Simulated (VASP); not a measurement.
# SnClF (Pm) in VASP: single point with PBEsol

Aim: the single point of SnClF with PBEsol.

Program: VASP 6.6.1. These are calculated values, not measurements. Logs are shortened: lines on timing, memory, paths and dates and some standing lists are left out, and cuts for length are marked.

### 1 The cell of the first run

The structure is monoclinic, space group Pm (No. 6). Conventional cell: a = 3.971 Å, b = 3.971 Å, c = 7.242 Å, α = 90.00°, β = 90.00°, γ = 90.00°. Within 3.0 Å of Sn (site symmetry m) lie 4 F at 2.24 to 2.55 Å and 2 Cl at 2.93 Å. Within 3.3 Å of Sn (site symmetry m) lie 4 F at 2.48 Å and 5 Cl at 3.00 to 3.24 Å. Cl (site symmetry m) has 6 Sn at 2.93 to 4.00 Å and 4 F at 3.21 Å and 8 Cl at 3.56 to 3.97 Å within 4.1 Å. Within 4.0 Å of Cl (site symmetry m) lie 6 Sn at 3.00 to 3.87 Å and 4 F at 3.21 Å and 8 Cl at 3.56 to 3.97 Å. F (site symmetry m) has 4 Sn at 2.24 to 2.55 Å and 4 F at 2.81 Å within 3.0 Å. Within 3.3 Å of F (site symmetry m) lie 4 Sn at 2.40 to 2.48 Å and 4 F at 2.81 Å and 4 Cl at 3.21 Å.

### 2 Single point, PBEsol (atom 1 (Sn) moved +0.240 Å towards its neighbour atom 5 (F) at 2.475 Å)

Input file INCAR:

```
ALGO = Normal
EDIFF = 1E-6
ENCUT = 520
GGA = PS
ISIF = 2
ISMEAR = 0
LASPH = T
LCHARG = F
LREAL = F
LWAVE = F
NBANDS = 37
NELM = 100
PREC = Accurate
SIGMA = 0.05
```

Input file KPOINTS:

```
k-points
0
Gamma
  8 8 4
```

Input file POSCAR:

```
SnClF
1.0
    3.9712586655      0.0000000000      0.0000000000
    0.0000000000      3.9712586655      0.0000000000
    0.0000000000      0.0000000000      7.2420017858
Sn Cl F
2 2 2
Direct
   -0.0484808181      0.5000000000      0.8157252189
    0.5000000000      0.0000000000      0.2040608555
    0.5000000000      0.0000000000      0.6512405411
    0.0000000000      0.5000000000      0.3487594589
    0.5000000000      0.5000000000      0.0000000000
    0.0000000000      0.0000000000      0.0000000000
```

Potentials or basis: VASP PAW PBE potentials, release 64 (Sn_d, Cl, F).

On the command line:

```bash
cat potpaw_PBE.64/Sn_d/POTCAR potpaw_PBE.64/Cl/POTCAR potpaw_PBE.64/F/POTCAR > POTCAR
mpirun -np 1 vasp_std > vasp.out
```

OUTCAR:

```text
EDIFF = 1E-6
   ENCUT = 520
   GGA = PS
   ISIF = 2
   ISMEAR = 0
   LASPH = T
   LREAL = F
   NELM = 100
   PREC = Accurate

 ion  position               nearest neighbor table
   1  0.952  0.500  0.816-   5 2.24   6 2.40   6 2.40   5 2.55   3 2.93   3 2.93   3 3.18   3 3.18

   2  0.500  0.000  0.204-   5 2.48   6 2.48   5 2.48   6 2.48   4 3.00   4 3.00   4 3.00   4 3.00

   3  0.500  0.000  0.651-   1 2.93   1 2.93   1 3.18   1 3.18
   4  0.000  0.500  0.349-   2 3.00   2 3.00   2 3.00   2 3.00
   5  0.500  0.500  0.000-   1 2.24   2 2.48   2 2.48   1 2.55
   6  0.000  0.000  0.000-   1 2.40   1 2.40   2 2.48   2 2.48

  LATTYP: Found a simple tetragonal cell.
 ALAT       =     3.9712586655
 C/A-ratio  =     1.8236036471

  Lattice vectors:

 A1 = (   3.9712586655,   0.0000000000,   0.0000000000)
 A2 = (   0.0000000000,   3.9712586655,   0.0000000000)
 A3 = (   0.0000000000,   0.0000000000,   7.2420017858)

Analysis of symmetry for initial positions (statically):
=====================================================================
 Subroutine PRICEL returns:
 Original cell was already a primitive cell.

 Routine SETGRP: Setting up the symmetry group for a
 simple tetragonal supercell.

 Subroutine GETGRP returns: Found  2 space group operations
 (whereof  2 operations were pure point group operations)
 out of a pool of 16 trial point group operations.

The static configuration has the point symmetry C_1h.

Analysis of symmetry for dynamics (positions and initial velocities):
=====================================================================
 Subroutine PRICEL returns:
 Original cell was already a primitive cell.

 Routine SETGRP: Setting up the symmetry group for a
 simple tetragonal supercell.

 Subroutine GETGRP returns: Found  2 space group operations
 (whereof  2 operations were pure point group operations)
 out of a pool of 16 trial point group operations.

The dynamic configuration has the point symmetry C_1h.

 Subroutine INISYM returns: Found  2 space group operations
 (whereof  2 operations are pure point group operations),
 and found     1 'primitive' translations

----------------------------------------------------------------------------------------

                                     Primitive cell

  volume of cell :     114.2129

  direct lattice vectors                    reciprocal lattice vectors
     3.971258666  0.000000000  0.000000000     0.251809334  0.000000000  0.000000000
     0.000000000  3.971258666  0.000000000     0.000000000  0.251809334  0.000000000
     0.000000000  0.000000000  7.242001786     0.000000000  0.000000000  0.138083368

  length of vectors
     3.971258666  3.971258666  7.242001786     0.251809334  0.251809334  0.138083368

  position of ions in fractional coordinates (direct lattice)
     0.951519182  0.500000000  0.815725219
     0.500000000  0.000000000  0.204060856
     0.500000000  0.000000000  0.651240541
     0.000000000  0.500000000  0.348759459
     0.500000000  0.500000000  0.000000000
     0.000000000  0.000000000  0.000000000

  ion indices of the primitive-cell ions
   primitive index   ion index
                 1           1
                 2           2
                 3           3
                 4           4
                 5           5
                 6           6

----------------------------------------------------------------------------------------

 KPOINTS: k-points

Automatic generation of k-mesh.
 Grid dimensions read from file:
 generate k-points for:    8    8    4

 Generating k-lattice:

  Cartesian coordinates                     Fractional coordinates (reciprocal lattice)
     0.031476167  0.000000000  0.000000000     0.125000000  0.000000000  0.000000000
     0.000000000  0.031476167  0.000000000     0.000000000  0.125000000  0.000000000
     0.000000000  0.000000000  0.034520842     0.000000000  0.000000000  0.250000000

  Length of vectors
     0.031476167  0.031476167  0.034520842

  Shift w.r.t. Gamma in fractional coordinates (k-lattice)
     0.000000000  0.000000000  0.000000000

 Subroutine IBZKPT returns following result:
 ===========================================

 Found     90 irreducible k-points:

 Following reciprocal coordinates:
            Coordinates               Weight
  0.000000  0.000000  0.000000      1.000000
  0.125000  0.000000  0.000000      2.000000
  0.000000  0.125000  0.000000      2.000000
  0.250000  0.000000  0.000000      2.000000
  0.000000  0.250000  0.000000      2.000000
  0.375000  0.000000  0.000000      2.000000
[... 16 lines left out ...]
  0.500000  0.375000  0.000000      2.000000
 -0.375000  0.500000  0.000000      2.000000
 [... further k-points ...]
   k-points           NKPTS =     90   k-points in BZ     NKDIM =     90   number of bands    NBANDS=     37
   number of dos      NEDOS =    301   number of ions     NIONS =      6
   total plane-waves  NPLWV =  48600
   dimension x,y,z NGX =    30 NGY =   30 NGZ =   54
   dimension x,y,z NGXF=    60 NGYF=   60 NGZF=  108
   ions per type =               2   2   2
   NGX,Y,Z   is equivalent  to a cutoff of  12.56, 12.56, 12.40 a.u.
   NGXF,Y,Z  is equivalent  to a cutoff of  25.12, 25.12, 24.79 a.u.
 SYSTEM =  unknown system
   PREC   = accura    normal or accurate (medium, high low for compatibility)
   ISTART =      0    job   : 0-new  1-cont  2-samecut
   ICHARG =      2    charge: 1-file 2-atom 10-const
   ISPIN  =      1    spin polarized calculation?
   LNONCOLLINEAR =      F non collinear calculations
   LSORBIT =      F    spin-orbit coupling
   LASPH  =      T    aspherical Exc in radial PAW
   ENCUT  =  520.0 eV  38.22 Ry    6.18 a.u.   7.38  7.38 13.47*2*pi/ulx,y,z
   NELM   =    100;   NELMIN=  2; NELMDL= -5     # of ELM steps
   EDIFF  = 0.1E-05   stopping-criterion for ELM
   LREAL  =      F    real-space projection
   EDIFFG = 0.1E-04   stopping-criterion for IOM
   NSW    =      0    number of steps for IOM
   IBRION =     -1    ionic relax: 0-MD 1-quasi-New 2-CG
   NFREE  =      0    steps in history (QN), initial steepest desc. (CG)
   ISIF   =      2    stress and relaxation
   ISYM   =      2    0-nonsym 1-usesym 2-fastsym
   POTIM  = 0.5000    time-step for ionic-motion
   TEBEG  =    0.0;   TEEND  =   0.0 temperature during run
   PSTRESS=    0.0 pullay stress
   NELECT =      56.0000    total number of electrons
   NUPDOWN=      -1.0000    fix difference up-down
   EMIN   =  10.00;   EMAX   =-10.00  energy-range for DOS
   EFERMI =   0.00;   METHOD = LEGACY
   ISMEAR =     0;   SIGMA  =   0.05  broadening in eV -4-tet -1-fermi 0-gaus
   EFERMI_NEDOS =   21; number of points for ismear=-14 and -15
   IALGO  =     38    algorithm
   IMIX   =      4    mixing-type and parameters
     AMIX     =   0.40;   BMIX     =  1.00
     AMIX_MAG =   1.60;   BMIX_MAG =  1.00
  volume/ion in A,a.u.               =      19.04       128.46
  Fermi-wavevector in a.u.,A,eV,Ry     =   1.290920  2.439484 22.673746  1.666473
  Thomas-Fermi vector in A             =   2.422721
   LORBIT       =      0    0 simple, 1 ext, 2 COOP (PROOUT), +10 PAW based schemes
   GGA     = PS    functional components
   LHFCALC =     F    Hartree Fock is set to
   AEXX    =    0.0000 exact exchange contribution
   IVDW    =     0    specifies the selected vdW correction
   LEPSILON=     F    determine dielectric tensor
   LRPA    =     F    only Hartree local field effects (RPA)
 non-spin polarized calculation
 Gauss-broadening in eV      SIGMA  =   0.05
  energy-cutoff  :      520.00
  volume of cell :      114.21
 maximum number of plane-waves:      3114
 NGX is ok and might be reduce to    30
   NGX = 15   NGY = 15   NGZ = 27

 number of electron      55.9999994 magnetization

 Free energy of the ion-electron system (eV)
  ---------------------------------------------------
  ext. energy  EPLUGINS =         0.00000000
  ---------------------------------------------------
  free energy    TOTEN  =       -26.08531168 eV

  energy without entropy =      -26.08531168  energy(sigma->0) =      -26.08531168

 E-fermi :   4.5541     XC(G=0): -10.0908

 val. band max:        4.2372762084   @ k =   0.0000   0.5000   0.0000
 cond. band min:       6.3994344869   @ k =   0.0000   0.0000   0.5000
 fundamental gap:      2.1621582785
 Fermi energy:         4.5541128464

 k-point     1 :       0.0000    0.0000    0.0000
  band No.  band energies     occupation
      1     -19.1938      2.00000
      2     -18.6816      2.00000
      3     -16.3895      2.00000
      4     -16.3800      2.00000
      5     -16.3765      2.00000
      6     -16.3555      2.00000
[... 29 lines left out ...]
     36      12.7311      0.00000
     37      13.1841      0.00000

 k-point     2 :       0.1250    0.0000    0.0000
  band No.  band energies     occupation
      1     -19.1777      2.00000
      2     -18.6993      2.00000
      3     -16.3887      2.00000
      4     -16.3798      2.00000
      5     -16.3755      2.00000
      6     -16.3571      2.00000
[... 29 lines left out ...]
     36      13.0719      0.00000
     37      13.1998      0.00000

 k-point     3 :       0.0000    0.1250    0.0000
  band No.  band energies     occupation
      1     -19.1777      2.00000
      2     -18.6992      2.00000
      3     -16.3881      2.00000
      4     -16.3782      2.00000
      5     -16.3762      2.00000
      6     -16.3571      2.00000
[... 29 lines left out ...]
     36      13.0845      0.00000
     37      13.1762      0.00000

 k-point     4 :       0.2500    0.0000    0.0000
  band No.  band energies     occupation
      1     -19.1324      2.00000
      2     -18.7476      2.00000
      3     -16.3882      2.00000
      4     -16.3791      2.00000
      5     -16.3665      2.00000
      6     -16.3610      2.00000
[... 29 lines left out ...]
     36      13.1137      0.00000
     37      13.8544      0.00000
[... 683 lines left out ...]
      1     -19.0429      2.00000
      2     -18.8414      2.00000
      3     -16.3818      2.00000
      4     -16.3737      2.00000
      5     -16.3608      2.00000
      6     -16.3366      2.00000
[... 29 lines left out ...]
     36      13.5328      0.00000
     37      13.7737      0.00000

 k-point    23 :       0.5000    0.3750    0.0000
  band No.  band energies     occupation
      1     -19.0370      2.00000
      2     -18.8478      2.00000
      3     -16.3846      2.00000
      4     -16.3729      2.00000
      5     -16.3565      2.00000
      6     -16.3320      2.00000
[... 29 lines left out ...]
     36      13.3398      0.00000
     37      13.8914      0.00000

 k-point    24 :      -0.3750    0.5000    0.0000
  band No.  band energies     occupation
      1     -19.0371      2.00000
      2     -18.8477      2.00000
      3     -16.3846      2.00000
      4     -16.3723      2.00000
      5     -16.3556      2.00000
      6     -16.3329      2.00000
[... 29 lines left out ...]
     36      13.3361      0.00000
     37      13.8846      0.00000

 [... further k-points ...]

------------------------ aborting loop because EDIFF is reached ----------------------------------------

  FORCE on cell =-STRESS in cart. coord.  units (eV):
  Direction    XX          YY          ZZ          XY          YZ          ZX
  --------------------------------------------------------------------------------------
  -------------------------------------------------------------------------------------
  Total        1.0513881      0.8109559      1.2723390      0.0000000      0.0000000     -0.5044937
  in kB       14.7488668     11.3760852     17.8483656      0.0000000      0.0000000     -7.0770348
  external PRESSURE =      14.6577725 kB  Pullay stress =       0.0000000 kB

 VOLUME and BASIS-vectors are now :
 -----------------------------------------------------------------------------
  energy-cutoff  :      520.00
  volume of cell :      114.21
      direct lattice vectors                 reciprocal lattice vectors
     3.971258666  0.000000000  0.000000000     0.251809334  0.000000000  0.000000000
     0.000000000  3.971258666  0.000000000     0.000000000  0.251809334  0.000000000
     0.000000000  0.000000000  7.242001786     0.000000000  0.000000000  0.138083368

 POSITION                                       TOTAL-FORCE (eV/Angst)
 -----------------------------------------------------------------------------------
      3.77873      1.98563      5.90748         0.176503      0.000000     -1.002453
      1.98563      0.00000      1.47781        -0.057117      0.000000      0.600378
      1.98563      0.00000      4.71629         0.059085      0.000000      0.030661
      0.00000      1.98563      2.52572         0.006209      0.000000     -0.145433
      1.98563      1.98563      0.00000        -0.078313      0.000000      0.291265
      0.00000      0.00000      0.00000        -0.106366      0.000000      0.225583
 -----------------------------------------------------------------------------------
    total drift:                               -0.000304      0.000000     -0.000989

  FREE ENERGIE OF THE ION-ELECTRON SYSTEM (eV)
  ---------------------------------------------------
  free  energy   TOTEN  =       -26.0853116766 eV

  energy  without entropy=      -26.0853116766  energy(sigma->0) =      -26.08531168
```

Run time: 5.8 min. Hardware: 1 thread of Intel Xeon Platinum 8488C (Sapphire Rapids), shared host; peak memory 0.42 GiB.

Results:

```
Free energy            : -26.0853 eV
Pressure               : 1.5 GPa
Largest force          : 1.018 eV/Å
Band gap on the k mesh : 2.16 eV (least direct gap 2.62 eV)
```

Forces on the atoms (eV/Å):
```
Sn   0.177  0.000 -1.002
Sn  -0.057  0.000  0.600
Cl   0.059  0.000  0.031
Cl   0.006  0.000 -0.145
F   -0.078  0.000  0.291
F   -0.106  0.000  0.226
```

Caveat: the cell differs from its parent crystal (atom 1 (Sn) moved +0.240 Å towards its neighbour atom 5 (F) at 2.475 Å); the PAW data sets were made with another functional, which shifts forces and pressure a little; spin-orbit coupling is left out, which moves the levels of the heavy elements. A k mesh can miss the band edges.
